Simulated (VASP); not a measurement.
# EuAl3Ag2 (P6/mmm) in VASP: single point with PBEsol

Aim: the single point of EuAl3Ag2 with PBEsol.

All numbers are computed with VASP 6.6.1; they aren't measurements. Logs are shortened: lines on timing, memory, paths and dates and some standing lists are left out, and cuts for length are marked.

## 1. The cell of the first run

Symmetry: P6/mmm, No. 191, hexagonal system. The conventional cell has a = 5.514 Å, b = 5.514 Å, c = 4.356 Å, α = 90.00°, β = 90.00°, γ = 120.00°. Ag (site symmetry -6m2) has 6 Al at 2.70 Å and 3 Eu at 3.18 Å and 3 Ag at 3.18 Å within 3.6 Å. Al (site symmetry mmm) has 4 Ag at 2.70 Å and 4 Al at 2.76 Å and 4 Eu at 3.51 Å within 3.6 Å. Eu (site symmetry 6/mmm) has 6 Ag at 3.18 Å and 12 Al at 3.51 Å and 2 Eu at 4.36 Å within 4.4 Å.

## 2. Single point, PBEsol, collinear spin, ferromagnetic start

INCAR

```
PREC = Accurate
ENCUT = 520
EDIFF = 1E-6
ISMEAR = 0
SIGMA = 0.05
LREAL = False
LASPH = True
NELM = 150
ALGO = Fast
ISIF = 2
LWAVE = False
LCHARG = False
ISPIN = 2
MAGMOM = 0 0 0 0 0 7.4
LORBIT = 11
LMAXMIX = 6
GGA = PS
NBANDS = 37
```

KPOINTS

```
Automatic mesh
0
Gamma
  6 6 8
```

POSCAR

```
EuAl3Ag2
1.0
    5.5142520541      0.0000000029      0.0000000000
   -2.7571260295      4.7754823603      0.0000000000
    0.0000000000      0.0000000000      4.3560543404
Ag Al Eu
2 3 1
Direct
    0.3333333333      0.6666666667      0.0000000000
    0.6666666667      0.3333333333      0.0000000000
    0.5000000000      0.0000000000      0.5000000000
    0.0000000000      0.5000000000      0.5000000000
    0.5000000000      0.5000000000      0.5000000000
    0.0000000000      0.0000000000      0.0000000000
```

Potentials or basis: VASP PAW PBE potentials, release 64 (Ag, Al, Eu).

The run is started by

```
$ cat potpaw_PBE.64/Ag/POTCAR potpaw_PBE.64/Al/POTCAR potpaw_PBE.64/Eu/POTCAR > POTCAR
$ mpirun -np 1 vasp_std > vasp.out
```

OUTCAR:

```text
PREC = Accurate
   ENCUT = 520
   EDIFF = 1E-6
   ISMEAR = 0
   LREAL = False
   LASPH = True
   NELM = 150
   ISIF = 2
   ISPIN = 2
   LORBIT = 11
   GGA = PS

 ion  position               nearest neighbor table
   1  0.333  0.667  0.000-   3 2.70   3 2.70   4 2.70   4 2.70   5 2.70   5 2.70   6 3.18   2 3.18
                             2 3.18   6 3.18   6 3.18   2 3.18
   2  0.667  0.333  0.000-   3 2.70   3 2.70   4 2.70   4 2.70   5 2.70   5 2.70   6 3.18   1 3.18
                             1 3.18   6 3.18   6 3.18   1 3.18
   3  0.500  0.000  0.500-   1 2.70   2 2.70   1 2.70   2 2.70   5 2.76   5 2.76   4 2.76   4 2.76

   4  0.000  0.500  0.500-   1 2.70   2 2.70   1 2.70   2 2.70   5 2.76   5 2.76   3 2.76   3 2.76

   5  0.500  0.500  0.500-   1 2.70   2 2.70   1 2.70   2 2.70   3 2.76   3 2.76   4 2.76   4 2.76

   6  0.000  0.000  0.000-   1 3.18   2 3.18   1 3.18   2 3.18   2 3.18   1 3.18

  LATTYP: Found a hexagonal cell.
 ALAT       =     5.5142520541
 C/A-ratio  =     0.7899628631

  Lattice vectors:

 A1 = (   5.5142520541,   0.0000000029,   0.0000000000)
 A2 = (  -2.7571260295,   4.7754823603,   0.0000000000)
 A3 = (   0.0000000000,   0.0000000000,   4.3560543404)

Analysis of symmetry for initial positions (statically):
=====================================================================
 Subroutine PRICEL returns:
 Original cell was already a primitive cell.

 Routine SETGRP: Setting up the symmetry group for a
 hexagonal supercell.

 Subroutine GETGRP returns: Found 24 space group operations
 (whereof 24 operations were pure point group operations)
 out of a pool of 24 trial point group operations.

The static configuration has the point symmetry D_6h.

Analysis of symmetry for dynamics (positions and initial velocities):
=====================================================================
 Subroutine PRICEL returns:
 Original cell was already a primitive cell.

 Routine SETGRP: Setting up the symmetry group for a
 hexagonal supercell.

 Subroutine GETGRP returns: Found 24 space group operations
 (whereof 24 operations were pure point group operations)
 out of a pool of 24 trial point group operations.

The dynamic configuration has the point symmetry D_6h.

Analysis of structural, dynamic, and magnetic symmetry:
=====================================================================
 Subroutine PRICEL returns:
 Original cell was already a primitive cell.

 Routine SETGRP: Setting up the symmetry group for a
 hexagonal supercell.

 Subroutine GETGRP returns: Found 24 space group operations
 (whereof 24 operations were pure point group operations)
 out of a pool of 24 trial point group operations.

The overall configuration has the point symmetry D_6h.

 Subroutine INISYM returns: Found 24 space group operations
 (whereof 24 operations are pure point group operations),
 and found     1 'primitive' translations

----------------------------------------------------------------------------------------

                                     Primitive cell

  volume of cell :     114.7089

  direct lattice vectors                    reciprocal lattice vectors
     5.514252054  0.000000003  0.000000000     0.181348257  0.104701465  0.000000000
    -2.757126030  4.775482360  0.000000000    -0.000000000  0.209402930  0.000000000
     0.000000000  0.000000000  4.356054340     0.000000000  0.000000000  0.229565548

  length of vectors
     5.514252054  5.514252054  4.356054340     0.209402930  0.209402930  0.229565548

  position of ions in fractional coordinates (direct lattice)
     0.333333333  0.666666667  0.000000000
     0.666666667  0.333333333  0.000000000
     0.500000000  0.000000000  0.500000000
     0.000000000  0.500000000  0.500000000
     0.500000000  0.500000000  0.500000000
     0.000000000  0.000000000  0.000000000

  ion indices of the primitive-cell ions
   primitive index   ion index
                 1           1
                 2           2
                 3           3
                 4           4
                 5           5
                 6           6

----------------------------------------------------------------------------------------

 KPOINTS: Automatic mesh

Automatic generation of k-mesh.
 Grid dimensions read from file:
 generate k-points for:    6    6    8

 Generating k-lattice:

  Cartesian coordinates                     Fractional coordinates (reciprocal lattice)
     0.030224710  0.017450244  0.000000000     0.166666667  0.000000000  0.000000000
    -0.000000000  0.034900488  0.000000000    -0.000000000  0.166666667  0.000000000
     0.000000000  0.000000000  0.028695693     0.000000000  0.000000000  0.125000000

  Length of vectors
     0.034900488  0.034900488  0.028695693

  Shift w.r.t. Gamma in fractional coordinates (k-lattice)
     0.000000000  0.000000000  0.000000000

 Subroutine IBZKPT returns following result:
 ===========================================

 Found     35 irreducible k-points:

 Following reciprocal coordinates:
            Coordinates               Weight
  0.000000  0.000000  0.000000      1.000000
  0.166667  0.000000  0.000000      6.000000
  0.333333  0.000000  0.000000      6.000000
  0.500000  0.000000  0.000000      3.000000
  0.166667  0.166667  0.000000      6.000000
  0.333333  0.166667  0.000000     12.000000
[... 16 lines left out ...]
  0.166667  0.000000  0.375000     12.000000
  0.333333  0.000000  0.375000     12.000000
 [... further k-points ...]
   k-points           NKPTS =     35   k-points in BZ     NKDIM =     35   number of bands    NBANDS=     37
   number of dos      NEDOS =    301   number of ions     NIONS =      6
   total plane-waves  NPLWV =  56448
   dimension x,y,z NGX =    42 NGY =   42 NGZ =   32
   dimension x,y,z NGXF=    84 NGYF=   84 NGZF=   64
   ions per type =               2   3   1
   NGX,Y,Z   is equivalent  to a cutoff of  12.66, 12.66, 12.21 a.u.
   NGXF,Y,Z  is equivalent  to a cutoff of  25.32, 25.32, 24.43 a.u.
 SYSTEM =  unknown system
   PREC   = accura    normal or accurate (medium, high low for compatibility)
   ISTART =      0    job   : 0-new  1-cont  2-samecut
   ICHARG =      2    charge: 1-file 2-atom 10-const
   ISPIN  =      2    spin polarized calculation?
   LNONCOLLINEAR =      F non collinear calculations
   LSORBIT =      F    spin-orbit coupling
   LASPH  =      T    aspherical Exc in radial PAW
   ENCUT  =  520.0 eV  38.22 Ry    6.18 a.u.  10.25 10.25  8.10*2*pi/ulx,y,z
   NELM   =    150;   NELMIN=  2; NELMDL= -5     # of ELM steps
   EDIFF  = 0.1E-05   stopping-criterion for ELM
   LREAL  =      F    real-space projection
   EDIFFG = 0.1E-04   stopping-criterion for IOM
   NSW    =      0    number of steps for IOM
   IBRION =     -1    ionic relax: 0-MD 1-quasi-New 2-CG
   NFREE  =      0    steps in history (QN), initial steepest desc. (CG)
   ISIF   =      2    stress and relaxation
   ISYM   =      2    0-nonsym 1-usesym 2-fastsym
   POTIM  = 0.5000    time-step for ionic-motion
   TEBEG  =    0.0;   TEEND  =   0.0 temperature during run
   PSTRESS=    0.0 pullay stress
   NELECT =      48.0000    total number of electrons
   NUPDOWN=      -1.0000    fix difference up-down
   EMIN   =  10.00;   EMAX   =-10.00  energy-range for DOS
   EFERMI =   0.00;   METHOD = LEGACY
   ISMEAR =     0;   SIGMA  =   0.05  broadening in eV -4-tet -1-fermi 0-gaus
   EFERMI_NEDOS =   21; number of points for ismear=-14 and -15
   IALGO  =     68    algorithm
   IMIX   =      4    mixing-type and parameters
     AMIX     =   0.40;   BMIX     =  1.00
     AMIX_MAG =   1.60;   BMIX_MAG =  1.00
  volume/ion in A,a.u.               =      19.12       129.02
  Fermi-wavevector in a.u.,A,eV,Ry     =   1.224493  2.313956 20.400335  1.499382
  Thomas-Fermi vector in A             =   2.359565
   LORBIT       =     11    0 simple, 1 ext, 2 COOP (PROOUT), +10 PAW based schemes
   GGA     = PS    functional components
   LHFCALC =     F    Hartree Fock is set to
   AEXX    =    0.0000 exact exchange contribution
   IVDW    =     0    specifies the selected vdW correction
   LEPSILON=     F    determine dielectric tensor
   LRPA    =     F    only Hartree local field effects (RPA)
 spin polarized calculation
 RMM-DIIS sequential band-by-band and
 Gauss-broadening in eV      SIGMA  =   0.05
  energy-cutoff  :      520.00
  volume of cell :      114.71
 maximum number of plane-waves:      3112
 NGX is ok and might be reduce to    42
   NGX = 21   NGY = 21   NGZ = 17

 number of electron      47.9999993 magnetization       6.9356302

 Free energy of the ion-electron system (eV)
  ---------------------------------------------------
  ext. energy  EPLUGINS =         0.00000000
  ---------------------------------------------------
  free energy    TOTEN  =       -32.73832034 eV

  energy without entropy =      -32.73530782  energy(sigma->0) =      -32.73681408

 E-fermi :   6.8475     XC(G=0): -10.8828

 val. band max:        6.8326158904   @ k =   0.0000   0.0000   0.5000
 cond. band min:       6.8658338185   @ k =   0.3333   0.3333   0.2500
 fundamental gap:      0.0332179281
 Fermi energy:         6.8475382176

 spin component 1

 k-point     1 :       0.0000    0.0000    0.0000
  band No.  band energies     occupation
      1     -34.3308      1.00000
      2     -13.1257      1.00000
      3     -13.1257      1.00000
      4     -13.0283      1.00000
      5      -2.7638      1.00000
      6       0.1411      1.00000
[... 28 lines left out ...]
     35      10.4626      0.00000
     36      12.3909      0.00000

 k-point     2 :       0.1667    0.0000    0.0000
  band No.  band energies     occupation
      1     -34.3307      1.00000
      2     -13.1301      1.00000
      3     -13.1257      1.00000
      4     -13.0281      1.00000
      5      -2.5942      1.00000
      6      -0.0616      1.00000
[... 28 lines left out ...]
     35      10.6538      0.00000
     36      12.4428      0.00000
[... 817 lines left out ...]
     35      11.3996      0.00000
     36      12.8971      0.00000

 k-point    24 :       0.3333    0.0000    0.3750
  band No.  band energies     occupation
      1     -34.3286      1.00000
      2     -13.1277      1.00000
      3     -13.1162      1.00000
      4     -13.1036      1.00000
      5      -1.1550      1.00000
      6      -0.0544      1.00000
[... 28 lines left out ...]
     35      11.4336      0.00000
     36      11.9271      0.00000

 [... further k-points ...]

 spin component 2

 k-point     1 :       0.0000    0.0000    0.0000
  band No.  band energies     occupation
      1     -31.3167      1.00000
      2     -10.9602      1.00000
      3     -10.9602      1.00000
      4     -10.8208      1.00000
      5      -2.7173      1.00000
      6       0.1400      1.00000
[... 28 lines left out ...]
     35      11.4123      0.00000
     36      12.6882      0.00000

 k-point     2 :       0.1667    0.0000    0.0000
  band No.  band energies     occupation
      1     -31.3166      1.00000
      2     -10.9680      1.00000
      3     -10.9602      1.00000
      4     -10.8206      1.00000
      5      -2.5453      1.00000
      6      -0.0595      1.00000
[... 28 lines left out ...]
     35      11.4325      0.00000
     36      12.8846      0.00000
[... 817 lines left out ...]
     35      12.1405      0.00000
     36      13.7839      0.00000

 k-point    24 :       0.3333    0.0000    0.3750
  band No.  band energies     occupation
      1     -31.3136      1.00000
      2     -10.9650      1.00000
      3     -10.9457      1.00000
      4     -10.9251      1.00000
      5      -1.1095      1.00000
      6      -0.0299      1.00000
[... 28 lines left out ...]
     35      12.1434      0.00000
     36      12.3759      0.00000

 [... further k-points ...]

 [bands above 36 left out]

------------------------ aborting loop because EDIFF is reached ----------------------------------------

  FORCE on cell =-STRESS in cart. coord.  units (eV):
  Direction    XX          YY          ZZ          XY          YZ          ZX
  --------------------------------------------------------------------------------------
  -------------------------------------------------------------------------------------
  Total       -0.1356242     -0.1356242     -0.1499249     -0.0000000      0.0000000      0.0000000
  in kB       -1.8943079     -1.8943079     -2.0940508     -0.0000000      0.0000000      0.0000000
  external PRESSURE =      -1.9608888 kB  Pullay stress =       0.0000000 kB

 VOLUME and BASIS-vectors are now :
 -----------------------------------------------------------------------------
  energy-cutoff  :      520.00
  volume of cell :      114.71
      direct lattice vectors                 reciprocal lattice vectors
     5.514252054  0.000000003  0.000000000     0.181348257  0.104701465  0.000000000
    -2.757126030  4.775482360  0.000000000    -0.000000000  0.209402930  0.000000000
     0.000000000  0.000000000  4.356054340     0.000000000  0.000000000  0.229565548

 POSITION                                       TOTAL-FORCE (eV/Angst)
 -----------------------------------------------------------------------------------
     -0.00000      3.18365      0.00000        -0.000000     -0.000000     -0.000000
      2.75713      1.59183      0.00000         0.000000      0.000000      0.000000
      2.75713      0.00000      2.17803         0.000000     -0.000000      0.000000
     -1.37856      2.38774      2.17803         0.000000     -0.000000      0.000000
      1.37856      2.38774      2.17803         0.000000     -0.000000      0.000000
      0.00000      0.00000      0.00000         0.000000     -0.000000      0.000000
 -----------------------------------------------------------------------------------
    total drift:                               -0.000000      0.000000      0.000000

  FREE ENERGIE OF THE ION-ELECTRON SYSTEM (eV)
  ---------------------------------------------------
  free  energy   TOTEN  =       -32.7383203436 eV

  energy  without entropy=      -32.7353078212  energy(sigma->0) =      -32.73681408

 total charge

# of ion       s       p       d       f       tot
--------------------------------------------------
    1        0.510   0.457   9.058   0.000  10.025
    2        0.510   0.457   9.058   0.000  10.025
    3        0.401   0.379   0.000   0.000   0.780
    4        0.401   0.379   0.000   0.000   0.780
    5        0.401   0.379   0.000   0.000   0.780
    6        2.032   5.712   0.388   6.561  14.693
--------------------------------------------------
tot          4.254   7.764  18.504   6.561  37.083

 magnetization (x)

# of ion       s       p       d       f       tot
--------------------------------------------------
    1        0.001   0.008   0.000   0.000   0.009
    2        0.001   0.008   0.000   0.000   0.009
    3       -0.003   0.000   0.000   0.000  -0.003
    4       -0.003   0.000   0.000   0.000  -0.003
    5       -0.003   0.000   0.000   0.000  -0.003
    6       -0.009  -0.097   0.080   6.537   6.511
--------------------------------------------------
tot         -0.018  -0.081   0.081   6.537   6.519
```

It took 27 min on 1 thread of Intel Xeon 8259CL, shared host; peak memory 0.46 GiB.

Results:

```
Free energy                                           : -32.7383 eV
Pressure                                              : -0.2 GPa
Net moment                                            : 6.94 μB per cell
Site moments                                          : Ag +0.01; Al -0.00; Eu +6.51 μB
Valence electrons inside the program's atomic spheres : Ag 10.03; Al 0.78; Eu 14.69
```

Caveat: the PAW data sets were made with another functional, which shifts forces and pressure a little; spin-orbit coupling is left out, which moves the levels of the heavy elements; semilocal functionals describe open f shells poorly, which spoils levels, moments and volumes.
